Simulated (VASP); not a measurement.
# SiTe2 (P-3m1) in VASP: notebook, part 2 of 2

VASP 6.6.1. The steps go on from the part before.

**5. Single point, r2SCAN**

This run uses another cell than the first one, of 31.09 Å³/atom, 1.082 times its volume.

POSCAR

```
SiTe2
1.0
    3.8668671463      0.0000000000      0.0000000000
   -1.9334335731      3.3488056230      0.0000000000
    0.0000000000      0.0000000000      7.2027631001
Si Te
1 2
Direct
    0.0000000000      0.0000000000      0.0000000000
    0.3333333333      0.6666666667      0.7734080000
    0.6666666667      0.3333333333      0.2265920000
```

INCAR.step1

```
  PREC = Accurate
  ENCUT = 520
  ISMEAR = -1
  SIGMA = 0.05
  LREAL = False
  LASPH = True
  NELM = 60
  NBANDS = 15
  GGA = PE
  ALGO = Normal
  EDIFF = 1E-4
  LWAVE = True
  LCHARG = False
```

INCAR.step2

```
  PREC = Accurate
  ENCUT = 520
  EDIFF = 1E-6
  ISMEAR = -1
  SIGMA = 0.05
  LREAL = False
  LASPH = True
  NELM = 60
  ALGO = Normal
  ISIF = 2
  LWAVE = False
  LCHARG = False
  METAGGA = R2SCAN
  LMIXTAU = True
  NBANDS = 15
  ISTART = 1
```

KPOINTS

```
regular mesh
0
Gamma
  6 6 4
```

Run with:

```
> cat potpaw_PBE.64/Si/POTCAR potpaw_PBE.64/Te/POTCAR > POTCAR
> cp INCAR.step1 INCAR
> mpirun -np 1 vasp_std > vasp.out
> cp INCAR.step2 INCAR
> mpirun -np 1 vasp_std > vasp.out
```

Wall time 78 s (1 thread of Intel Xeon 6975P-C (Granite Rapids), shared host); peak memory 0.23 GiB.

It converged, with:

| Property | Result |
| --- | --- |
| Free energy | -59.4211 eV |
| Pressure | -2.6 GPa |
| Largest force | 0.399 eV/Å |
| Band gap on the k mesh | zero (band 8 reaches 4.92 eV, above the bottom of band 9 at 4.28 eV) |

Forces in eV/Å, atoms in the order of the input:
```
Si   0.000  0.000  0.000
Te   0.000  0.000  0.399
Te   0.000  0.000 -0.399
```

Stress tensor (GPa, compression positive):
```
-2.59  0.00  0.00
 0.00 -2.59  0.00
 0.00  0.00 -2.49
```

Levels at points of the mesh, in eV from the Fermi level:
| k point | band 5 | band 6 | band 7 | band 8 | band 9 | band 10 | band 11 | band 12 |
| --- | --- | --- | --- | --- | --- | --- | --- | --- |
| (0.00, 0.00, 0.00) | -0.76 | -0.76 | -0.18 | -0.18 | 0.96 | 3.29 | 3.30 | 3.30 |
| (0.50, 0.00, 0.00) | -3.25 | -2.91 | -1.70 | -0.55 | -0.11 | 3.07 | 4.29 | 4.34 |
| (0.00, 0.00, 0.50) | -0.78 | -0.78 | -0.13 | -0.13 | 1.74 | 3.12 | 3.18 | 3.18 |
| (0.50, 0.00, 0.50) | -2.86 | -2.73 | -1.26 | -0.70 | -0.59 | 2.93 | 4.06 | 4.23 |

Caveat: the PAW data sets were made with another functional, which shifts forces and pressure a little; spin-orbit coupling is left out, which moves the levels of the heavy elements.

**6. Single point, r2SCAN**

This run uses another cell than the first one, of 31.88 Å³/atom, 1.110 times its volume.

POSCAR

```
SiTe2
1.0
    3.8992273716      0.0000000000      0.0000000000
   -1.9496136858      3.3768304039      0.0000000000
    0.0000000000      0.0000000000      7.2630400707
Si Te
1 2
Direct
    0.0000000000      0.0000000000      0.0000000000
    0.3333333333      0.6666666667      0.7734080000
    0.6666666667      0.3333333333      0.2265920000
```

INCAR.step1

```
SYSTEM = SiTe2
  PREC = Accurate
  ENCUT = 520
  ISMEAR = -1
  SIGMA = 0.05
  LREAL = .False.
  LASPH = .True.
  NELM = 60
  NBANDS = 15
  GGA = PE
  ALGO = Normal
  EDIFF = 1E-4
  LWAVE = .True.
  LCHARG = .False.
```

INCAR.step2

```
SYSTEM = SiTe2
  PREC = Accurate
  ENCUT = 520
  EDIFF = 1E-6
  ISMEAR = -1
  SIGMA = 0.05
  LREAL = .False.
  LASPH = .True.
  NELM = 60
  ALGO = Normal
  ISIF = 2
  LWAVE = .False.
  LCHARG = .True.
  METAGGA = R2SCAN
  LMIXTAU = .True.
  LELF = .True.
  LVHAR = .True.
  NBANDS = 15
  ISTART = 1
```

KPOINTS

```
Automatic mesh
0
Gamma
  6 6 4
  0 0 0
```

Potentials or basis: VASP PAW PBE potentials, release 64 (Si, Te).

Run with:

```
> cat potpaw_PBE.64/Si/POTCAR potpaw_PBE.64/Te/POTCAR > POTCAR
> cp INCAR.step1 INCAR
> mpirun -np 1 vasp_std > vasp.out
> cp INCAR.step2 INCAR
> mpirun -np 1 vasp_std > vasp.out
```

OUTCAR:

```text
SYSTEM = SiTe2
   PREC = Accurate
   ENCUT = 520
   EDIFF = 1E-6
   ISMEAR = -1
   LREAL = .False.
   LASPH = .True.
   NELM = 60
   ISIF = 2
   METAGGA = R2SCAN
   ISTART = 1

 ion  position               nearest neighbor table
   1  0.000  0.000  0.000-   2 2.79   3 2.79   3 2.79   2 2.79   3 2.79   2 2.79
   2  0.333  0.667  0.773-   1 2.79   1 2.79   1 2.79
   3  0.667  0.333  0.227-   1 2.79   1 2.79   1 2.79

  LATTYP: Found a hexagonal cell.
 ALAT       =     3.8992273716
 C/A-ratio  =     1.8626869835

  Lattice vectors:

 A1 = (   3.8992273716,   0.0000000000,   0.0000000000)
 A2 = (  -1.9496136858,   3.3768304039,   0.0000000000)
 A3 = (   0.0000000000,   0.0000000000,   7.2630400707)

Analysis of symmetry for initial positions (statically):
=====================================================================
 Subroutine PRICEL returns:
 Original cell was already a primitive cell.

 Routine SETGRP: Setting up the symmetry group for a
 hexagonal supercell.

 Subroutine GETGRP returns: Found 12 space group operations
 (whereof 12 operations were pure point group operations)
 out of a pool of 24 trial point group operations.

The static configuration has the point symmetry D_3d.

Analysis of symmetry for dynamics (positions and initial velocities):
=====================================================================
 Subroutine PRICEL returns:
 Original cell was already a primitive cell.

 Routine SETGRP: Setting up the symmetry group for a
 hexagonal supercell.

 Subroutine GETGRP returns: Found 12 space group operations
 (whereof 12 operations were pure point group operations)
 out of a pool of 24 trial point group operations.

The dynamic configuration has the point symmetry D_3d.

 Subroutine INISYM returns: Found 12 space group operations
 (whereof 12 operations are pure point group operations),
[... 123 lines left out ...]
   LHFCALC =     F    Hartree Fock is set to
   AEXX    =    0.0000 exact exchange contribution
   IVDW    =     0    specifies the selected vdW correction
   LEPSILON=     F    determine dielectric tensor
   LRPA    =     F    only Hartree local field effects (RPA)
 non-spin polarized calculation
  energy-cutoff  :      520.00
  volume of cell :       95.63
 maximum number of plane-waves:      2613
 NGX is ok and might be reduce to    30
   NGX = 15   NGY = 15   NGZ = 27

 number of electron      15.9999998 magnetization

 Free energy of the ion-electron system (eV)
  ---------------------------------------------------
  ext. energy  EPLUGINS =         0.00000000
  ---------------------------------------------------
  free energy    TOTEN  =       -59.37572252 eV

  energy without entropy =      -59.35968969  energy(sigma->0) =      -59.36770610

 E-fermi :   4.5936     XC(G=0):  -9.0826

 val. band max:        4.5752831253   @ k =   0.1667   0.0000   0.2500
 cond. band min:       4.6339208128   @ k =   0.0000   0.1667   0.2500
 fundamental gap:      0.0586376875
 Fermi energy:         4.5936381654

 k-point     1 :       0.0000    0.0000    0.0000
  band No.  band energies     occupation
      1      -8.8675      2.00000
      2      -7.0189      2.00000
      3      -1.8285      2.00000
      4       3.5202      2.00000
      5       3.8566      2.00000
      6       3.8566      2.00000
      7       4.4225      1.93680
      8       4.4225      1.93680
      9       5.4362      0.00000
     10       7.8164      0.00000
     11       7.8412      0.00000
     12       7.8412      0.00000
     13      10.0096      0.00000
     14      11.6717      0.00000
[... 401 lines left out ...]
      2      -6.2334      2.00000
      3      -3.6293      2.00000
      4       0.1597      2.00000
      5       0.1597      2.00000
      6       0.3647      2.00000
      7       3.5152      2.00000
      8       3.5152      2.00000
      9       5.5926      0.00000
     10       8.2549      0.00000
     11       8.2549      0.00000
     12       8.7566      0.00000
     13      12.1233      0.00000
     14      12.1233      0.00000
     15      12.6426      0.00000

------------------------ aborting loop because EDIFF is reached ----------------------------------------

  FORCE on cell =-STRESS in cart. coord.  units (eV):
  Direction    XX          YY          ZZ          XY          YZ          ZX
  --------------------------------------------------------------------------------------
  -------------------------------------------------------------------------------------
  Total       -2.1828955     -2.1828961     -2.0547466      0.0000000      0.0000000      0.0000000
  in kB      -36.5710379    -36.5710476    -34.4241002      0.0000000      0.0000000      0.0000000
  external PRESSURE =     -35.8553952 kB  Pullay stress =       0.0000000 kB

 VOLUME and BASIS-vectors are now :
 -----------------------------------------------------------------------------
  energy-cutoff  :      520.00
  volume of cell :       95.63
      direct lattice vectors                 reciprocal lattice vectors
     3.899227372  0.000000000  0.000000000     0.256461064  0.148067845  0.000000000
    -1.949613686  3.376830404  0.000000000     0.000000000  0.296135690  0.000000000
     0.000000000  0.000000000  7.263040071     0.000000000  0.000000000  0.137683393

 POSITION                                       TOTAL-FORCE (eV/Angst)
 -----------------------------------------------------------------------------------
      0.00000      0.00000      0.00000         0.000000      0.000000      0.000000
     -0.00000      2.25122      5.61729         0.000000      0.000000      0.560949
      1.94961      1.12561      1.64575        -0.000000     -0.000000     -0.560949
 -----------------------------------------------------------------------------------
    total drift:                                0.000000     -0.000000     -0.000000

  FREE ENERGIE OF THE ION-ELECTRON SYSTEM (eV)
  ---------------------------------------------------
  free  energy   TOTEN  =       -59.3757225190 eV

  energy  without entropy=      -59.3596896869  energy(sigma->0) =      -59.36770610
```

OUTCAR.step1:

```text
SYSTEM = SiTe2
   PREC = Accurate
   ENCUT = 520
   ISMEAR = -1
   LREAL = .False.
   LASPH = .True.
[... 654 lines left out ...]
      0.00000      0.00000      0.00000         0.000000     -0.000000      0.000000
     -0.00000      2.25122      5.61729        -0.000000     -0.000000      0.331647
      1.94961      1.12561      1.64575         0.000000      0.000000     -0.331647
 -----------------------------------------------------------------------------------
    total drift:                                0.000000     -0.000000     -0.000000

  FREE ENERGIE OF THE ION-ELECTRON SYSTEM (eV)
  ---------------------------------------------------
  free  energy   TOTEN  =       -11.5129410995 eV

  energy  without entropy=      -11.4954401890  energy(sigma->0) =      -11.50419064
```

Run time: 85 s. Hardware: 1 thread of Intel Xeon 6975P-C (Granite Rapids), shared host; peak memory 0.23 GiB.

Results:

```
Free energy            : -59.3757 eV
Pressure               : -3.6 GPa
Largest force          : 0.561 eV/Å
Band gap on the k mesh : zero (band 8 reaches 4.64 eV, above the bottom of band 9 at 4.01 eV)
```

Forces on the atoms (eV/Å):
```
Si   0.000  0.000  0.000
Te   0.000  0.000  0.561
Te   0.000  0.000 -0.561
```

Caveat: the PAW data sets were made with another functional, which shifts forces and pressure a little; spin-orbit coupling is left out, which moves the levels of the heavy elements.

**7. The runs side by side**

```tsv
cell	gap on the mesh (eV)	pressure (GPa)	largest force (eV/Å)
a = 3.766, b = 3.766, c = 7.016 Å, angles 90.0, 90.0, 120.0°, 3 atoms	none	1.6	0.22
a = 3.800, b = 3.800, c = 7.079 Å, angles 90.0, 90.0, 120.0°, 3 atoms	none	0.0	0.01
a = 3.834, b = 3.834, c = 7.141 Å, angles 90.0, 90.0, 120.0°, 3 atoms	none	-1.4	0.22
a = 3.867, b = 3.867, c = 7.203 Å, angles 90.0, 90.0, 120.0°, 3 atoms	none	-2.6	0.40
a = 3.899, b = 3.899, c = 7.263 Å, angles 90.0, 90.0, 120.0°, 3 atoms	none	-3.6	0.56
```

Alike in all rows: task single point; level r2SCAN; potentials or basis VASP PAW PBE potentials, release 64 (Si, Te); no spin polarisation; k mesh 6 × 6 × 4; cutoff (eV) 520; smearing fermi-dirac 0.05 eV.

Caveats: the PAW data sets were made with another functional, which shifts forces and pressure a little; spin-orbit coupling is left out, which moves the levels of the heavy elements.

Absolute energies hang on the potentials; compare differences alone.
